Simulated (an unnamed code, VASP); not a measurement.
# Al32HO47 (H_O) in two plane-wave programs, part 3 of 4

One calculation is typed for both programs; each brings its own data sets. How far apart do they land? The structure shown is the start of the unnamed-code relaxation below; VASP solves that cell, so the two are compared at the walk's first step.

VASP 6.6.1 and the unnamed code.

So far. Step 3 (VASP: single point, PBEsol, start cell, pair 1): The run ends at a pressure of -2.16 GPa, with forces up to 3.4 eV/Å.

**6. VASP: single point, PBEsol, start cell, pair 2**

Level of this step: PBEsol; plane waves and PAW (Al, O, H) (VASP).

The same cell, functional and mesh now go to VASP, with its own data sets.

Contents of INCAR:

```
SYSTEM = Al32HO47
PREC = Accurate
ENCUT = 520
EDIFF = 1E-06
NELM = 120
ISMEAR = 0
SIGMA = 0.01
LREAL = Auto
ALGO = Normal
GGA = PS
NELECT = 380
NBANDS = 248
LORBIT = 11
LWAVE = .FALSE.
LCHARG = .FALSE.
ISIF = 2
ISYM = 0
LASPH = .TRUE.
GGA_COMPAT = .FALSE.
EFERMI = MIDGAP
NCORE = 2
```

Contents of POSCAR:

```
Al32HO47
1.0
    4.7738674274      2.7561936443      8.6765380597
   -4.7738674274      2.7561936443      8.6765380597
    0.0000000000     -5.5123872885      8.6765380597
Al O H
32 47 1
Direct
    0.3217611041      0.3284332625      0.3260844144
    0.4283293429      0.4209560757      0.4247410333
    0.0679883190      0.0757348684      0.0747367545
    0.1783642080      0.1786650123      0.1697111649
    0.3189853652      0.3270802695      0.8278331614
    0.4241441661      0.4300465085      0.9210851202
    0.0710150074      0.0702852008      0.5758981671
    0.1754506358      0.1817673172      0.6714199598
    0.3206176515      0.8301891963      0.3225665082
    0.4210095145      0.9245184696      0.4308693409
    0.0766445872      0.5743169747      0.0765008149
    0.1728657747      0.6729988506      0.1771542261
    0.3204281818      0.8203306270      0.8279228108
    0.4279433780      0.9198550274      0.9274240236
    0.0698699610      0.5737415152      0.5798556402
    0.1770880368      0.6788082954      0.6779066556
    0.8223050359      0.3189362187      0.3285614377
    0.9207039922      0.4270966527      0.4310037461
    0.5723143575      0.0778092134      0.0688464787
    0.6737609188      0.1738040105      0.1748297100
    0.8249840614      0.3248160035      0.8181987939
    0.9297797706      0.4205442216      0.9250773101
    0.5797363201      0.0742382021      0.5710147450
    0.6710097665      0.1763401855      0.6814161190
    0.8177597143      0.8250267783      0.3272229608
    0.9199929496      0.9300085189      0.4270360855
    0.5753062681      0.5751139712      0.0679816080
    0.6725515847      0.6822366044      0.1742850322
    0.8274845775      0.8274986122      0.8207618427
    0.9315754770      0.9256364767      0.9250975151
    0.5728795694      0.5797568027      0.5730702285
    0.6772002570      0.6808744269      0.6746740781
    0.2272240607      0.0294135822      0.3718924185
    0.4774613127      0.1210385536      0.2790791806
    0.0230599166      0.3795155631      0.2201262203
    0.3715673650      0.2184016118      0.0313332019
    0.1265008154      0.2765558831      0.4766744739
    0.2717611326      0.4737166780      0.1286007616
    0.2162621454      0.0313338847      0.8747260220
    0.4719650413      0.1277458050      0.7807516051
    0.0250511907      0.3810950118      0.7190072784
    0.3704826779      0.2252132479      0.5318944717
    0.1262398013      0.2794040882      0.9750269400
    0.2765332450      0.4766713960      0.6265192671
    0.2230734523      0.5223027505      0.3797084717
    0.4715039888      0.6287391889      0.2722499663
    0.0270217446      0.8702433173      0.2229098205
    0.3785737799      0.7213954072      0.0222948926
    0.1261279695      0.7801107303      0.4744748886
    0.2816693442      0.9753408905      0.1200344941
    0.2162879136      0.5280732789      0.8794022144
    0.4731793725      0.6299531018      0.7726033189
    0.0227227484      0.8742824245      0.7272088746
    0.3721866024      0.7274960084      0.5240210949
    0.1220195678      0.7742900900      0.9740010455
    0.2835551807      0.9680360654      0.6225560103
    0.7271234683      0.0269023057      0.3755764858
    0.9780785764      0.1247172164      0.2747769117
    0.5291427883      0.3776421421      0.2239236463
    0.8780562839      0.2238401693      0.0216407148
    0.7738305812      0.4719009566      0.1308811063
    0.7227726099      0.0263003994      0.8708271056
    0.9771259009      0.1197011688      0.7787803312
    0.5260663225      0.3743509657      0.7280189502
    0.8722907374      0.2240171841      0.5240371865
    0.6228538125      0.2757553593      0.9706473091
    0.7811460789      0.4660208638      0.6278126734
    0.7261784497      0.5303676078      0.3730953850
    0.9667893871      0.6245144863      0.2830455373
    0.5284197910      0.8716297826      0.2277849271
    0.8727435399      0.7280882870      0.0273299932
    0.6205152048      0.7796212151      0.4770989345
    0.7784975426      0.9684858516      0.1306835841
    0.7221045864      0.5283916243      0.8698695242
    0.9766957941      0.6247482326      0.7723266936
    0.5300911308      0.8787158099      0.7160418035
    0.8757149979      0.7169366046      0.5277439831
    0.6213043577      0.7744707392      0.9759164531
    0.7806664229      0.9657436194      0.6270938666
    0.6307166864      0.2764582103      0.4717075467
```

Contents of KPOINTS:

```
Points of the shifted mesh
1
Reciprocal
 0.2500000000  0.2500000000  0.2500000000 1
```

PAW data sets: Al, O and H (PBE family, release 64).

Command:

```bash
$ mpirun -np 8 vasp_std
```

Numbers of over 12 decimals in the logs are rounded to 6 here.

The program printed:

```text
[banner, memory and clock lines left out]
running    8 mpi-ranks, on    1 nodes
[...]
[... a notice as in an earlier step ...]

 LDA part: xc-table for (Slater+PW92), standard interpolation
 POSCAR, INCAR and KPOINTS ok, starting setup
[...]
entering main loop
       N       E                     dE             d eps       ncg     rms          rms(c)
DAV:   1     0.199663277066E+04    0.19966E+04   -0.20069E+05   496   0.146E+03
DAV:   2    -0.517372300853E+03   -0.25140E+04   -0.24520E+04   584   0.316E+02
DAV:   3    -0.661941324869E+03   -0.14457E+03   -0.14367E+03   600   0.790E+01
DAV:   4    -0.663743998896E+03   -0.18027E+01   -0.17965E+01   600   0.932E+00
DAV:   5    -0.663772197196E+03   -0.28198E-01   -0.28160E-01   584   0.111E+00BRMIX: very serious problems
 the old and the new charge density differ
 old charge density:   379.00000 new  380.00000
    0.469E+01
DAV:   6    -0.605580470165E+03    0.58192E+02   -0.24621E+02   568   0.302E+01    0.175E+01
DAV:   7    -0.604868184101E+03    0.71229E+00   -0.10218E+01   576   0.558E+00    0.929E+00
DAV:   8    -0.604637833749E+03    0.23035E+00   -0.41609E+00   576   0.256E+00    0.520E+00
DAV:   9    -0.604436702477E+03    0.20113E+00   -0.15506E+00   568   0.191E+00    0.131E+00
[...]
DAV:  16    -0.604435635892E+03    0.12339E-04   -0.42605E-05   664   0.192E-02    0.118E-02
DAV:  17    -0.604435634464E+03    0.14281E-05   -0.16020E-05   592   0.102E-02    0.295E-03
DAV:  18    -0.604435634400E+03    0.64108E-07   -0.14531E-06   352   0.296E-03
   1 F= -.60443563E+03 E0= -.60443563E+03  d E =-.561980E-58
```

OUTCAR, selected parts (step 6):

```text
  FREE ENERGIE OF THE ION-ELECTRON SYSTEM (eV)
  ---------------------------------------------------
  free  energy   TOTEN  =      -604.4356344000 eV

  energy  without entropy=     -604.4356344000  energy(sigma->0) =     -604.43563440
```

The run ends at a pressure of 7.63 GPa, with forces up to 2.1 eV/Å.

**7. Comparison**

Forces on 9 of the 80 atoms, those with the largest forces and the largest differences (eV/Å; atoms numbered as in POSCAR):

| atom | unnamed code x, y, z | VASP x, y, z |
| --- | --- | --- |
| Al2 | -1.472, -0.262, 0.139 | -1.462, -0.272, 0.157 |
| Al4 | -0.518, -1.203, 0.386 | -0.528, -1.229, 0.381 |
| Al11 | -0.789, -1.032, -1.377 | -0.799, -1.033, -1.383 |
| Al17 | 0.085, 1.276, 1.469 | 0.080, 1.263, 1.465 |
| Al23 | -1.257, -1.207, -1.231 | -1.280, -1.196, -1.216 |
| Al24 | 0.432, 0.549, 0.951 | 0.433, 0.579, 0.935 |
| Al26 | 1.836, 0.554, 0.244 | 1.847, 0.564, 0.245 |
| Al29 | 0.471, -1.341, -0.447 | 0.472, -1.352, -0.460 |
| O65 | 1.129, -0.732, 1.115 | 1.140, -0.734, 1.136 |

The forces differ by 8.9 meV/Å r.m.s., which is 1.4 % of the r.m.s. force of 0.622 eV/Å (both taken over all components). The cell carries a charge of -1 e against a uniform background, so its pressure also hangs on how the neutralising background is counted, and in a defect's cell a gap may be the spacing between its levels.

**8. The unnamed code: relaxation, PBEsol**

The two programs are compared at the cell with which this relaxation starts, whose forces are those of its first step.

The structure compared here is the start of the unnamed-code relaxation; VASP solves that cell, so the two are compared at the walk's first step.

Contents of input.yaml:

```yaml
crystal:
  lattice:
    - [4.77386743, 2.75619364, 8.67653806]
    - [-4.77386743, 2.75619364, 8.67653806]
    - [0.0, -5.51238729, 8.67653806]
  atoms:
    - { symbol: Al, position: [0.32396044, 0.32396044, 0.32396044] }
    - { symbol: Al, position: [0.42603956, 0.42603956, 0.42603956] }
    - { symbol: Al, position: [0.07396044, 0.07396044, 0.07396044] }
    - { symbol: Al, position: [0.17603956, 0.17603956, 0.17603956] }
    - { symbol: O, position: [0.22207012, 0.02792988, 0.375] }
    - { symbol: O, position: [0.47207012, 0.125, 0.27792988] }
    - { symbol: O, position: [0.02792988, 0.375, 0.22207012] }
    - { symbol: O, position: [0.375, 0.22207012, 0.02792988] }
    - { symbol: O, position: [0.125, 0.27792988, 0.47207012] }
    - { symbol: O, position: [0.27792988, 0.47207012, 0.125] }
    - { symbol: Al, position: [0.32396044, 0.32396044, 0.82396044] }
    - { symbol: Al, position: [0.42603956, 0.42603956, 0.92603956] }
    - { symbol: Al, position: [0.07396044, 0.07396044, 0.57396044] }
    - { symbol: Al, position: [0.17603956, 0.17603956, 0.67603956] }
    - { symbol: O, position: [0.22207012, 0.02792988, 0.875] }
    - { symbol: O, position: [0.47207012, 0.125, 0.77792988] }
    - { symbol: O, position: [0.02792988, 0.375, 0.72207012] }
    - { symbol: O, position: [0.375, 0.22207012, 0.52792988] }
    - { symbol: O, position: [0.125, 0.27792988, 0.97207012] }
    - { symbol: O, position: [0.27792988, 0.47207012, 0.625] }
    - { symbol: Al, position: [0.32396044, 0.82396044, 0.32396044] }
    - { symbol: Al, position: [0.42603956, 0.92603956, 0.42603956] }
    - { symbol: Al, position: [0.07396044, 0.57396044, 0.07396044] }
    - { symbol: Al, position: [0.17603956, 0.67603956, 0.17603956] }
    - { symbol: O, position: [0.22207012, 0.52792988, 0.375] }
    - { symbol: O, position: [0.47207012, 0.625, 0.27792988] }
    - { symbol: O, position: [0.02792988, 0.875, 0.22207012] }
    - { symbol: O, position: [0.375, 0.72207012, 0.02792988] }
    - { symbol: O, position: [0.125, 0.77792988, 0.47207012] }
    - { symbol: O, position: [0.27792988, 0.97207012, 0.125] }
    - { symbol: Al, position: [0.32396044, 0.82396044, 0.82396044] }
    - { symbol: Al, position: [0.42603956, 0.92603956, 0.92603956] }
    - { symbol: Al, position: [0.07396044, 0.57396044, 0.57396044] }
    - { symbol: Al, position: [0.17603956, 0.67603956, 0.67603956] }
    - { symbol: O, position: [0.22207012, 0.52792988, 0.875] }
    - { symbol: O, position: [0.47207012, 0.625, 0.77792988] }
    - { symbol: O, position: [0.02792988, 0.875, 0.72207012] }
    - { symbol: O, position: [0.375, 0.72207012, 0.52792988] }
    - { symbol: O, position: [0.125, 0.77792988, 0.97207012] }
    - { symbol: O, position: [0.27792988, 0.97207012, 0.625] }
    - { symbol: Al, position: [0.82396044, 0.32396044, 0.32396044] }
    - { symbol: Al, position: [0.92603956, 0.42603956, 0.42603956] }
    - { symbol: Al, position: [0.57396044, 0.07396044, 0.07396044] }
    - { symbol: Al, position: [0.67603956, 0.17603956, 0.17603956] }
    - { symbol: O, position: [0.72207012, 0.02792988, 0.375] }
    - { symbol: O, position: [0.97207012, 0.125, 0.27792988] }
    - { symbol: O, position: [0.52792988, 0.375, 0.22207012] }
    - { symbol: O, position: [0.875, 0.22207012, 0.02792988] }
    - { symbol: H, position: [0.625, 0.27792988, 0.47207012] }
    - { symbol: O, position: [0.77792988, 0.47207012, 0.125] }
    - { symbol: Al, position: [0.82396044, 0.32396044, 0.82396044] }
    - { symbol: Al, position: [0.92603956, 0.42603956, 0.92603956] }
    - { symbol: Al, position: [0.57396044, 0.07396044, 0.57396044] }
    - { symbol: Al, position: [0.67603956, 0.17603956, 0.67603956] }
    - { symbol: O, position: [0.72207012, 0.02792988, 0.875] }
    - { symbol: O, position: [0.97207012, 0.125, 0.77792988] }
    - { symbol: O, position: [0.52792988, 0.375, 0.72207012] }
    - { symbol: O, position: [0.875, 0.22207012, 0.52792988] }
    - { symbol: O, position: [0.625, 0.27792988, 0.97207012] }
    - { symbol: O, position: [0.77792988, 0.47207012, 0.625] }
    - { symbol: Al, position: [0.82396044, 0.82396044, 0.32396044] }
    - { symbol: Al, position: [0.92603956, 0.92603956, 0.42603956] }
    - { symbol: Al, position: [0.57396044, 0.57396044, 0.07396044] }
    - { symbol: Al, position: [0.67603956, 0.67603956, 0.17603956] }
    - { symbol: O, position: [0.72207012, 0.52792988, 0.375] }
    - { symbol: O, position: [0.97207012, 0.625, 0.27792988] }
    - { symbol: O, position: [0.52792988, 0.875, 0.22207012] }
    - { symbol: O, position: [0.875, 0.72207012, 0.02792988] }
    - { symbol: O, position: [0.625, 0.77792988, 0.47207012] }
    - { symbol: O, position: [0.77792988, 0.97207012, 0.125] }
    - { symbol: Al, position: [0.82396044, 0.82396044, 0.82396044] }
    - { symbol: Al, position: [0.92603956, 0.92603956, 0.92603956] }
    - { symbol: Al, position: [0.57396044, 0.57396044, 0.57396044] }
    - { symbol: Al, position: [0.67603956, 0.67603956, 0.67603956] }
    - { symbol: O, position: [0.72207012, 0.52792988, 0.875] }
    - { symbol: O, position: [0.97207012, 0.625, 0.77792988] }
    - { symbol: O, position: [0.52792988, 0.875, 0.72207012] }
    - { symbol: O, position: [0.875, 0.72207012, 0.52792988] }
    - { symbol: O, position: [0.625, 0.77792988, 0.97207012] }
    - { symbol: O, position: [0.77792988, 0.97207012, 0.625] }
  host:
    repeats: [2, 2, 2]
    atoms:
      - { symbol: Al, position: [0.64792089, 0.64792089, 0.64792089] }
      - { symbol: Al, position: [0.85207911, 0.85207911, 0.85207911] }
      # ... 8 more atoms of the perfect host
total_charge: 2
basis:
  ecutwfc: 420
  xc_grid: 2
hamiltonian:
  xc: pbesol
kpoints:
  mp_grid: { grid: [1, 1, 1], shift: [0.25, 0.25, 0.25] }
magnetization:
  spin_polarized: true
  initial_magnetization: 1
  spin_locking: { lock_magnetization: hard }
scf:
  occupations: { method: fixed }
  max_iter: 60
output:
  forces: true
  charged_corrections:
    epsilon: [3.3, 3.3, 3.26]
    static_epsilon: [9.72, 9.72, 11.81]
    defect_position: [0.625, 0.278073, 0.471927]
relax:
  f_tol: 0.02
  max_steps: 80
  random_displacement: { amplitude: 0.05, seed: 3380 }
checkpoint:
  write: "../qp2_M1.relax.run"
  compress: false
  write_wavefunctions: true
  write_every: 100000
```

Command:

```bash
$ dft run input.yaml --threads 8 --pin off --max-ram 22609MiB --backend cpu --events-out ev --progress --plain --runs-dir out
```

The program printed:

```text
[...]
Crystal: 80 atoms, lattice volume = 684.980 Å³
Basis set: ecut = 420 eV, 13367 PW (Γ), exchange–correlation on 144×144×144 points (8 copies of the dense FFT grid, shifted against one another)
Bands: 269, of which v1, the nominal top of the filled ones, is band 189 counted from 1 (188 counted from 0)
Symmetry: 1 space group operations
k-points: 1
[...]
Starting moments: Σ|m| = 1 μB on 80 of 80 sites
[...]
- { symbol: O, position: [0.476525, 0.127328, 0.769815] }
[...]
- { symbol: H, position: [0.625322, 0.288593, 0.460698] }
[...]
- { symbol: Al, position: [0.824902, 0.821958, 0.824164] }
    - { symbol: Al, position: [0.926847, 0.924615, 0.927287] }
    - { symbol: Al, position: [0.573790, 0.573502, 0.572792] }
    - { symbol: Al, position: [0.677097, 0.672976, 0.676225] }
[...]
- { symbol: O, position: [0.527271, 0.870535, 0.724831] }
    - { symbol: O, position: [0.872693, 0.724865, 0.527772] }
    - { symbol: O, position: [0.625298, 0.777904, 0.971390] }
    - { symbol: O, position: [0.774019, 0.979399, 0.622058] }
```

It took 81 s on 8 threads of Arm Neoverse V2, shared host; peak memory 2.3 GiB.

(Part 3 of 4 ends here.)

[Lines on the potential files, build, host, timing and source positions are cut from VASP's logs without a mark.]

[Logs are printed without paths, hosts, clocks, repeated set-up lines and the standing remarks that a program may print on its own settings, such as how far it seeks lower states.]

[Hosts, paths, dates, database ids (printed as entryN), source tags and the programs' standing remarks are cut or masked in the printed files.]

[VASP runs that did not converge can be left out without a line of their own.]
